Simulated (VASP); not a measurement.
# NaGa3 (P1) in VASP: single point with PBEsol

Aim: the single point of NaGa3 with PBEsol.

Everything below comes from runs of VASP 6.6.1. Logs are shortened: lines on timing, memory, paths and dates and some standing lists are left out, and cuts for length are marked.

## Step 1: The cell of the first run

The typed cell holds 4 atoms: a = 4.275 Å, b = 4.266 Å, c = 4.245 Å, α = 89.34°, β = 89.05°, γ = 89.23°.

## Step 2: Single point, PBEsol

INCAR

```
SYSTEM = NaGa3
PREC = Accurate
ENCUT = 1130
EDIFF = 1E-6
ISMEAR = 0
SIGMA = 0.1
LREAL = .False.
LASPH = .True.
NELM = 120
ALGO = Normal
ISIF = 2
LWAVE = .False.
LCHARG = .False.
GGA = PS
NBANDS = 32
GGA_COMPAT = .False.
```

KPOINTS

```
regular mesh
0
Gamma
  2 2 2
  0 0 0
```

POSCAR

```
NaGa3
1.0
    4.2747805892      0.0286217438      0.0351178703
    0.0286217438      4.2662141761      0.0242738416
    0.0351178703      0.0242738416      4.2450394478
Na Ga
1 3
Direct
   -0.0033306793      0.0005115168     -0.0085432131
   -0.0027186798      0.5136867061      0.4886838239
    0.5287761709     -0.0041194994      0.5341298032
    0.4713107996      0.5022267995     -0.0055422493
```

Potentials or basis: VASP PAW PBE potentials, release 64 (Na_sv, Ga_d).

On the command line:

```sh
> cat potpaw_PBE.64/Na_sv/POTCAR potpaw_PBE.64/Ga_d/POTCAR > POTCAR
> mpirun -np 1 vasp_std > vasp.out
```

OUTCAR:

```text
SYSTEM = NaGa3
   PREC = Accurate
   ENCUT = 1130
   EDIFF = 1E-6
   ISMEAR = 0
   LREAL = .False.
   LASPH = .True.
   NELM = 120
   ISIF = 2
   GGA = PS

 ion  position               nearest neighbor table
   1  0.997  0.001  0.991-
   2  0.997  0.514  0.489-   3 2.86   4 2.89
   3  0.529  0.996  0.534-   2 2.86   4 2.87
   4  0.471  0.502  0.994-   3 2.87   2 2.89

  LATTYP: Found a triclinic cell.
 ALAT       =     4.2452541028
 B/A-ratio  =     1.4095879471
 C/A-ratio  =     1.0070117232
 COS(alpha) =     0.0021336149
 COS(beta)  =     0.0165243346
 COS(gamma) =     0.7012549546

  Lattice vectors:

 A1 = (   0.0351178703,   0.0242738416,   4.2450394478)
 A2 = (   0.0064961265,  -4.2419403345,   4.2207656062)
 A3 = (   4.2747805892,   0.0286217438,   0.0351178703)

Analysis of symmetry for initial positions (statically):
=====================================================================
 Subroutine PRICEL returns:
 Original cell was already a primitive cell.

 Routine SETGRP: Setting up the symmetry group for a
 triclinic supercell.

 Subroutine GETGRP returns: Found  1 space group operations
 (whereof  1 operations were pure point group operations)
 out of a pool of  2 trial point group operations.

The static configuration has the point symmetry C_1 .

Analysis of symmetry for dynamics (positions and initial velocities):
=====================================================================
 Subroutine PRICEL returns:
 Original cell was already a primitive cell.

 Routine SETGRP: Setting up the symmetry group for a
 triclinic supercell.

 Subroutine GETGRP returns: Found  1 space group operations
 (whereof  1 operations were pure point group operations)
 out of a pool of  2 trial point group operations.

The dynamic configuration has the point symmetry C_1 .

 Subroutine INISYM returns: Found  1 space group operations
 (whereof  1 operations are pure point group operations),
 and found     1 'primitive' translations

----------------------------------------------------------------------------------------

                                     Primitive cell

  volume of cell :      77.4061

  direct lattice vectors                    reciprocal lattice vectors
     4.274780589  0.028621744  0.035117870     0.233956397 -0.001558636 -0.001926535
     0.028621744  4.266214176  0.024273842    -0.001558636  0.234417869 -0.001327546
     0.035117870  0.024273842  4.245039448    -0.001926535 -0.001327546  0.235592600

  length of vectors
     4.275020650  4.266379240  4.245254103     0.233969521  0.234426809  0.235604217

  position of ions in fractional coordinates (direct lattice)
     0.996669321  0.000511517  0.991456787
     0.997281320  0.513686706  0.488683824
     0.528776171  0.995880501  0.534129803
     0.471310800  0.502226800  0.994457751

  ion indices of the primitive-cell ions
   primitive index   ion index
                 1           1
                 2           2
                 3           3
                 4           4

----------------------------------------------------------------------------------------

 KPOINTS: regular mesh

Automatic generation of k-mesh.
 Grid dimensions read from file:
 generate k-points for:    2    2    2

 Generating k-lattice:

  Cartesian coordinates                     Fractional coordinates (reciprocal lattice)
     0.116978199 -0.000779318 -0.000963267     0.500000000 -0.000000000  0.000000000
    -0.000779318  0.117208934 -0.000663773     0.000000000  0.500000000  0.000000000
    -0.000963267 -0.000663773  0.117796300     0.000000000 -0.000000000  0.500000000

  Length of vectors
     0.116984761  0.117213405  0.117802109

  Shift w.r.t. Gamma in fractional coordinates (k-lattice)
     0.000000000  0.000000000  0.000000000

 Subroutine IBZKPT returns following result:
 ===========================================

 Found      8 irreducible k-points:

 Following reciprocal coordinates:
            Coordinates               Weight
  0.000000  0.000000  0.000000      1.000000
  0.500000 -0.000000  0.000000      1.000000
 -0.000000  0.500000 -0.000000      1.000000
  0.500000  0.500000  0.000000      1.000000
  0.000000  0.000000  0.500000      1.000000
  0.500000 -0.000000  0.500000      1.000000
  0.000000  0.500000  0.500000      1.000000
  0.500000  0.500000  0.500000      1.000000
   k-points           NKPTS =      8   k-points in BZ     NKDIM =      8   number of bands    NBANDS=     32
   number of dos      NEDOS =    301   number of ions     NIONS =      4
   total plane-waves  NPLWV = 110592
   dimension x,y,z NGX =    48 NGY =   48 NGZ =   48
   dimension x,y,z NGXF=    96 NGYF=   96 NGZF=   96
   ions per type =               1   3
   NGX,Y,Z   is equivalent  to a cutoff of  18.67, 18.70, 18.80 a.u.
   NGXF,Y,Z  is equivalent  to a cutoff of  37.33, 37.41, 37.59 a.u.
 SYSTEM =  NaGa3
   PREC   = accura    normal or accurate (medium, high low for compatibility)
   ISTART =      0    job   : 0-new  1-cont  2-samecut
   ICHARG =      2    charge: 1-file 2-atom 10-const
   ISPIN  =      1    spin polarized calculation?
   LNONCOLLINEAR =      F non collinear calculations
   LSORBIT =      F    spin-orbit coupling
   LASPH  =      T    aspherical Exc in radial PAW
   ENCUT  = 1130.0 eV  83.05 Ry    9.11 a.u.  11.72 11.69 11.64*2*pi/ulx,y,z
   NELM   =    120;   NELMIN=  2; NELMDL= -5     # of ELM steps
   EDIFF  = 0.1E-05   stopping-criterion for ELM
   LREAL  =      F    real-space projection
   EDIFFG = 0.1E-04   stopping-criterion for IOM
   NSW    =      0    number of steps for IOM
   IBRION =     -1    ionic relax: 0-MD 1-quasi-New 2-CG
   NFREE  =      0    steps in history (QN), initial steepest desc. (CG)
   ISIF   =      2    stress and relaxation
   ISYM   =      2    0-nonsym 1-usesym 2-fastsym
   POTIM  = 0.5000    time-step for ionic-motion
   TEBEG  =    0.0;   TEEND  =   0.0 temperature during run
   PSTRESS=    0.0 pullay stress
   NELECT =      48.0000    total number of electrons
   NUPDOWN=      -1.0000    fix difference up-down
   EMIN   =  10.00;   EMAX   =-10.00  energy-range for DOS
   EFERMI =   0.00;   METHOD = LEGACY
   ISMEAR =     0;   SIGMA  =   0.10  broadening in eV -4-tet -1-fermi 0-gaus
   EFERMI_NEDOS =   21; number of points for ismear=-14 and -15
   IALGO  =     38    algorithm
   IMIX   =      4    mixing-type and parameters
     AMIX     =   0.40;   BMIX     =  1.00
     AMIX_MAG =   1.60;   BMIX_MAG =  1.00
  volume/ion in A,a.u.               =      19.35       130.59
  Fermi-wavevector in a.u.,A,eV,Ry     =   1.396037  2.638127 26.516641  1.948918
  Thomas-Fermi vector in A             =   2.519430
   LORBIT       =      0    0 simple, 1 ext, 2 COOP (PROOUT), +10 PAW based schemes
   GGA     = PS    functional components
   LHFCALC =     F    Hartree Fock is set to
   AEXX    =    0.0000 exact exchange contribution
   IVDW    =     0    specifies the selected vdW correction
   LEPSILON=     F    determine dielectric tensor
   LRPA    =     F    only Hartree local field effects (RPA)
 non-spin polarized calculation
 Gauss-broadening in eV      SIGMA  =   0.10
  energy-cutoff  :     1130.00
  volume of cell :       77.41
 maximum number of plane-waves:      6707
 NGX is ok and might be reduce to    48
   NGX = 23   NGY = 23   NGZ = 23

 number of electron      48.0000002 magnetization

 Free energy of the ion-electron system (eV)
  ---------------------------------------------------
  ext. energy  EPLUGINS =         0.00000000
  ---------------------------------------------------
  free energy    TOTEN  =       -10.96993255 eV

  energy without entropy =      -10.96993255  energy(sigma->0) =      -10.96993255

 E-fermi :   5.0362     XC(G=0): -10.3637

 val. band max:        4.5778579156   @ k =  -0.0000   0.5000  -0.0000
 cond. band min:       5.5027661630   @ k =  -0.0000   0.5000  -0.0000
 fundamental gap:      0.9249082474
 Fermi energy:         5.0361943827

 k-point     1 :       0.0000    0.0000    0.0000
  band No.  band energies     occupation
      1     -47.6786      2.00000
      2     -19.7944      2.00000
      3     -19.7863      2.00000
      4     -19.7834      2.00000
      5     -10.2809      2.00000
      6     -10.2740      2.00000
[... 24 lines left out ...]
     31      11.8696      0.00000
     32      12.1810      0.00000

 k-point     2 :       0.5000   -0.0000    0.0000
  band No.  band energies     occupation
      1     -47.6785      2.00000
      2     -19.8000      2.00000
      3     -19.7861      2.00000
      4     -19.7858      2.00000
      5     -10.2422      2.00000
      6     -10.2079      2.00000
[... 24 lines left out ...]
     31      12.0466      0.00000
     32      13.9324      0.00000

 k-point     3 :      -0.0000    0.5000   -0.0000
  band No.  band energies     occupation
      1     -47.6785      2.00000
      2     -19.7952      2.00000
      3     -19.7937      2.00000
      4     -19.7831      2.00000
      5     -10.2630      2.00000
      6     -10.2124      2.00000
[... 24 lines left out ...]
     31      12.0511      0.00000
     32      14.0573      0.00000

 k-point     4 :       0.5000    0.5000    0.0000
  band No.  band energies     occupation
      1     -47.6783      2.00000
      2     -19.7989      2.00000
      3     -19.7933      2.00000
      4     -19.7854      2.00000
      5     -10.2198      2.00000
      6     -10.1999      2.00000
[... 24 lines left out ...]
     31      11.5797      0.00000
     32      13.4987      0.00000

 k-point     5 :       0.0000    0.0000    0.5000
  band No.  band energies     occupation
      1     -47.6784      2.00000
      2     -19.8004      2.00000
      3     -19.7865      2.00000
      4     -19.7854      2.00000
      5     -10.2602      2.00000
      6     -10.2171      2.00000
[... 24 lines left out ...]
     31      11.9901      0.00000
     32      14.0123      0.00000

 k-point     6 :       0.5000   -0.0000    0.5000
  band No.  band energies     occupation
      1     -47.6783      2.00000
      2     -19.8018      2.00000
      3     -19.7906      2.00000
      4     -19.7855      2.00000
      5     -10.2233      2.00000
      6     -10.2060      2.00000
[... 24 lines left out ...]
     31      11.5163      0.00000
     32      13.4962      0.00000

 k-point     7 :       0.0000    0.5000    0.5000
  band No.  band energies     occupation
      1     -47.6783      2.00000
      2     -19.7992      2.00000
      3     -19.7933      2.00000
      4     -19.7854      2.00000
      5     -10.2015      2.00000
      6     -10.1889      2.00000
[... 24 lines left out ...]
     31      11.5358      0.00000
     32      13.7061      0.00000

 k-point     8 :       0.5000    0.5000    0.5000
  band No.  band energies     occupation
      1     -47.6782      2.00000
      2     -19.8003      2.00000
      3     -19.7919      2.00000
      4     -19.7891      2.00000
      5     -10.2445      2.00000
      6     -10.2203      2.00000
[... 24 lines left out ...]
     31      14.5155      0.00000
     32      14.6332      0.00000

------------------------ aborting loop because EDIFF is reached ----------------------------------------

  FORCE on cell =-STRESS in cart. coord.  units (eV):
  Direction    XX          YY          ZZ          XY          YZ          ZX
  --------------------------------------------------------------------------------------
  -------------------------------------------------------------------------------------
  Total        0.5426546      0.5915227      0.7642128     -0.1131694     -0.0470589      0.0221485
  in kB       11.2320419     12.2435298     15.8179268     -2.3424166     -0.9740403      0.4584362
  external PRESSURE =      13.0978328 kB  Pullay stress =       0.0000000 kB

 VOLUME and BASIS-vectors are now :
 -----------------------------------------------------------------------------
  energy-cutoff  :     1130.00
  volume of cell :       77.41
      direct lattice vectors                 reciprocal lattice vectors
     4.274780589  0.028621744  0.035117870     0.233956397 -0.001558636 -0.001926535
     0.028621744  4.266214176  0.024273842    -0.001558636  0.234417869 -0.001327546
     0.035117870  0.024273842  4.245039448    -0.001926535 -0.001327546  0.235592600

 POSITION                                       TOTAL-FORCE (eV/Angst)
 -----------------------------------------------------------------------------------
      4.29538      0.05478      4.24379         0.045976      0.125029      0.263745
      4.29502      2.23190      2.12197         0.027152     -0.193774      0.208467
      2.30766      4.27674      2.31015        -0.513553      0.093819     -0.543808
      2.06405      2.18024      4.25025         0.440425     -0.025073      0.071595
 -----------------------------------------------------------------------------------
    total drift:                                0.000405     -0.000529     -0.000618

  FREE ENERGIE OF THE ION-ELECTRON SYSTEM (eV)
  ---------------------------------------------------
  free  energy   TOTEN  =       -10.9699325549 eV

  energy  without entropy=      -10.9699325549  energy(sigma->0) =      -10.96993255
```

It took 45 s on 1 thread of Intel Xeon Platinum 8488C (Sapphire Rapids), shared host; peak memory 0.34 GiB.

Results:

```
Free energy            : -10.9699 eV
Pressure               : 1.3 GPa
Largest force          : 0.754 eV/Å
Band gap on the k mesh : zero (bands 24 and 25 overlap by 4.31 eV)
```

Forces in eV/Å, atoms in the order of the input:
```
Na   0.046  0.125  0.264
Ga   0.027 -0.194  0.208
Ga  -0.514  0.094 -0.544
Ga   0.440 -0.025  0.072
```

Levels at points of the mesh, in eV from the Fermi level:
| k point | band 20 | band 21 | band 22 | band 23 | band 24 | band 25 | band 26 | band 27 | band 28 | band 29 |
| --- | --- | --- | --- | --- | --- | --- | --- | --- | --- | --- |
| (0.00, 0.00, 0.00) | -10.36 | -3.06 | -2.96 | -1.98 | -1.76 | -1.76 | 2.46 | 4.36 | 4.54 | 4.73 |
| (0.50, 0.00, 0.00) | -8.79 | -7.70 | -1.91 | -0.60 | -0.47 | 0.77 | 1.04 | 1.30 | 2.23 | 2.46 |
| (0.00, 0.50, 0.00) | -8.82 | -7.63 | -2.00 | -0.76 | -0.46 | 0.47 | 1.13 | 1.74 | 2.35 | 2.44 |
| (0.50, 0.50, 0.00) | -7.07 | -6.64 | -6.40 | -3.78 | 1.31 | 1.59 | 1.75 | 1.95 | 2.63 | 2.79 |
| (0.00, 0.00, 0.50) | -8.80 | -7.62 | -1.99 | -0.68 | -0.52 | 0.64 | 1.10 | 1.43 | 2.21 | 2.47 |
| (0.50, 0.00, 0.50) | -7.20 | -6.46 | -6.34 | -3.81 | 1.11 | 1.43 | 1.69 | 2.22 | 2.59 | 2.65 |
| (0.00, 0.50, 0.50) | -7.08 | -6.54 | -6.43 | -3.73 | 1.34 | 1.52 | 1.61 | 1.79 | 2.58 | 2.65 |
| (0.50, 0.50, 0.50) | -5.66 | -5.35 | -5.29 | -4.10 | -3.06 | -2.97 | -2.90 | 1.67 | 9.06 | 9.20 |

Caveat: the k points lie up to 0.74 Å⁻¹ apart, too coarse for converged energies and pressures of a metal; the PAW data sets were made with another functional, which shifts forces and pressure a little.

The gap in the log of VASP goes by the Fermi energy; the results here count the filled bands.